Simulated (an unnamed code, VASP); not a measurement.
# Cross-check of Sn between VASP and the unnamed code, part 2 of 2

Wanted: the spread between two codes on one cell, functional and k mesh. Of the first pair: The structure shown is the start of the unnamed-code relaxation below; VASP solves that cell, so the two are compared at the walk's first step.

VASP 6.6.1 and the unnamed code.

So far. Step 3 (VASP: single point, PBEsol, start cell, pair 1): The run ends at a pressure of 0.81 GPa, with forces up to 0.10 eV/Å.

### 6. VASP: single point, PBEsol, cell relaxed in part, pair 2 (continued)

Level of this step: PBEsol; plane waves and PAW (Sn_d) (VASP).

Numbers of over 12 decimals in the logs are rounded to 6 here.

From OUTCAR (step 6):

```text
  Total        0.2217982      0.2217982      0.2217982     -0.1246707     -0.1246707     -0.1246707
  in kB        5.1494792      5.1494792      5.1494792     -2.8944738     -2.8944738     -2.8944738
  external PRESSURE =       5.1494792 kB  Pullay stress =       0.0000000 kB

 POSITION                                       TOTAL-FORCE (eV/Angst)
 -----------------------------------------------------------------------------------
      3.29837      3.29837      3.29837        -0.000302     -0.000302     -0.000302
      4.93112      4.93112      4.93112         0.000302      0.000302      0.000302
 -----------------------------------------------------------------------------------
    total drift:                                0.000000      0.000000      0.000000

  FREE ENERGIE OF THE ION-ELECTRON SYSTEM (eV)
  ---------------------------------------------------
  free  energy   TOTEN  =        -8.4617459098 eV

  energy  without entropy=       -8.4614914541  energy(sigma->0) =       -8.46166109

[... 1 part as in an earlier step ...]

[... 2 further parts left out ...]
[key lines of the parts left out:]
E-fermi :   5.3754
```

The run ends at a pressure of 0.51 GPa, with forces up to 5.2e-4 eV/Å.

### 7. Comparison

What differs besides the data sets and the points named for the pairs above, as far as they apply: the cutoff is 420 eV in the unnamed code and 500 eV in VASP; the unnamed code's pressure holds a Pulay correction, VASP's none. Total energies have different zeros and are not compared.

Compared:

```tsv
quantity	unnamed code	VASP	difference
pressure (GPa)	0.58	0.51	+0.06
```

### 8. The unnamed code: relaxation, PBEsol

This run makes the geometry at which the two programs are then compared. The cell compared in this pair holds 73.91 Å³, against 69.01 Å³ for the pair before.

The structure compared here is the end of the unnamed-code relaxation.

input.yaml

```yaml
crystal:
  lattice:
    - [-0.1245881113, 3.2765106827, 3.2765106827]
    - [3.2765106827, -0.1245881113, 3.2765106827]
    - [3.2765106827, 3.2765106827, -0.1245881113]
  atoms:
    - { symbol: Sn, position: [0.497309731, 0.497309731, 0.497309731] }
    - { symbol: Sn, position: [0.752690269, 0.752690269, 0.752690269] }
  conventional_axes: [[-1, 1, 0], [0, -1, 1], [1, 1, 1]]
kpoints:
  mp_grid: { grid: [12, 12, 12] }
hamiltonian:
  xc: pbesol
  pseudopotentials: { kind: paw, paw: { folder: soft_1 }, xc_functional: pbe }
scf:
  occupations: { method: methfessel_paxton, width: 0.2 }
output:
  forces: true
  stress: true
  eigenvalues: true
relax:
  adjacent_minimum: "off"
  f_tol: 0.001
  max_steps: 60
  cell: { stress_tol: 0.01, fix: [a, b, gamma] }
```

On the command line:

```
> dft run input.yaml --threads 4 --pin off --max-ram 10240MiB --backend cpu --events-out ev --progress --plain --runs-dir out
```

Log:

```text
[...]
Crystal: 2 atoms, lattice volume = 74.361 Å³
Basis set: ecut = 420 eV, 1441 PW (Γ), exchange–correlation on 64×64×64 points (8 copies of the dense FFT grid, shifted against one another)
Bands: 18, of which v1, the nominal top of the filled ones, is band 14 counted from 1 (13 counted from 0)
Symmetry: 12 space group operations
[...]
k-points: 189 of 1728
[...]
k-point 188: bands = [... 10 lower, -1.6713, 0.7815, 5.5386, 5.5386, 6.0823, 9.7385, 9.7385, 12.0598]
--- Relaxed structure (5 steps of the walk, 5 accepted, 1 SCFs on fresh bases) ---
[...]
cell:  # Å, volume = 73.9062 Å³
    - [-0.137686, 3.263412, 3.263412]
    - [3.263412, -0.137686, 3.263412]
    - [3.263412, 3.263412, -0.137686]
  atoms:
    - { symbol: Sn, position: [0.496393, 0.496393, 0.496393] }
    - { symbol: Sn, position: [0.753607, 0.753607, 0.753607] }
[key lines of the parts left out:]
SCF converged after 6 iterations
Free energy (F): -11899.590073 eV
Fermi energy:    6.736238 eV
P = ⅓ Tr σ = -2.0044 GPa (-20.044 kbar)
```

Elapsed: 34 s, on 4 threads of AMD EPYC (Zen 3), shared host; peak memory 0.55 GiB.

### 9. VASP: single point, PBEsol, cell relaxed in part, pair 3

The same cell, functional, mesh and smearing now go to VASP, with its own data sets.

INCAR

```
SYSTEM = Sn
PREC = Accurate
ENCUT = 500
EDIFF = 1E-06
NELM = 120
ISMEAR = 1
SIGMA = 0.2
LREAL = .FALSE.
ALGO = Normal
GGA = PS
NBANDS = 20
LORBIT = 11
LWAVE = .FALSE.
LCHARG = .FALSE.
ISIF = 2
LASPH = .TRUE.
GGA_COMPAT = .FALSE.
KPAR = 2
```

POSCAR

```
Sn
1.0
   -0.1376863942      3.2634123998      3.2634123998
    3.2634123998     -0.1376863942      3.2634123998
    3.2634123998      3.2634123998     -0.1376863942
Sn
2
Direct
    0.4963926355      0.4963926355      0.4963926355
    0.7536073645      0.7536073645      0.7536073645
```

KPOINTS

```
Automatic mesh
0
Gamma
12 12 12
0 0 0
```

The projector-augmented-wave data sets are Sn_d (PBE family, release 64).

On the command line:

```
> mpirun -np 2 vasp_std
```

Log:

```text
[... set-up lines as in an earlier step ...]
 entering main loop
       N       E                     dE             d eps       ncg     rms          rms(c)
DAV:   1     0.219609377793E+03    0.21961E+03   -0.14748E+04  7580   0.193E+03
DAV:   2     0.147073075087E+02   -0.20490E+03   -0.20125E+03  7576   0.433E+02
DAV:   3    -0.774382691500E+01   -0.22451E+02   -0.22310E+02  8656   0.141E+02
DAV:   4    -0.846884123234E+01   -0.72501E+00   -0.72455E+00  8512   0.287E+01
[...]
DAV:  10    -0.840870501264E+01   -0.52018E-04   -0.59496E-05  8256   0.719E-02    0.563E-03
DAV:  11    -0.840870910839E+01   -0.40958E-05   -0.55734E-06  6888   0.199E-02    0.289E-03
DAV:  12    -0.840870951005E+01   -0.40166E-06   -0.13574E-06  6680   0.100E-02
   1 F= -.84087095E+01 E0= -.84086362E+01  d E =-.219823E-03
```

Parts of OUTCAR (step 9):

```text
  Total       -0.9479935     -0.9479935     -0.9479935      0.4624324      0.4624324      0.4624324
  in kB      -20.5511042    -20.5511042    -20.5511042     10.0248541     10.0248541     10.0248541
  external PRESSURE =     -20.5511042 kB  Pullay stress =       0.0000000 kB

 POSITION                                       TOTAL-FORCE (eV/Angst)
 -----------------------------------------------------------------------------------
      3.17152      3.17152      3.17152         0.001126      0.001126      0.001126
      4.81490      4.81490      4.81490        -0.001126     -0.001126     -0.001126
 -----------------------------------------------------------------------------------
    total drift:                                0.000000      0.000000      0.000000

  FREE ENERGIE OF THE ION-ELECTRON SYSTEM (eV)
  ---------------------------------------------------
  free  energy   TOTEN  =        -8.4087095101 eV

  energy  without entropy=       -8.4084896866  energy(sigma->0) =       -8.40863624

[... 1 part as in an earlier step ...]

[... 2 further parts left out ...]
[key lines of the parts left out:]
E-fermi :   4.6613
```

The run ends at a pressure of -2.06 GPa, with forces up to 0.0020 eV/Å.

### 10. Comparison

Compared:

```tsv
quantity	unnamed code	VASP	difference
pressure (GPa)	-2.00	-2.06	+0.05
```

### 11. Results

```yaml
r_m_s_force_difference_single_point_pbesol_start_cell_pair_1: 0.18 meV/Å
difference_in_pressure_single_point_pbesol_cell_relaxed_in_part_pair_2: 0.062 GPa
difference_in_pressure_single_point_pbesol_cell_relaxed_in_part_pair_3: 0.051 GPa
```

The difference in pressure is 0.062 GPa (single point, PBEsol, cell relaxed in part, pair 2), within the 1 GPa picked in this series as the mark of a large difference. 1 further pair of this series is not shown here. How closely two codes agree says nothing of how well the functional describes the real material.

[Lines on the potential files, build, host, timing and source positions are cut from VASP's logs without a mark.]

[Logs are printed without paths, hosts, clocks, repeated set-up lines and the standing remarks that a program may print on its own settings, such as how far it seeks lower states.]

[Hosts, paths, dates, database ids (printed as entryN), source tags and the programs' standing remarks are cut or masked in the printed files.]

[VASP runs that did not converge can be left out without a line of their own.]
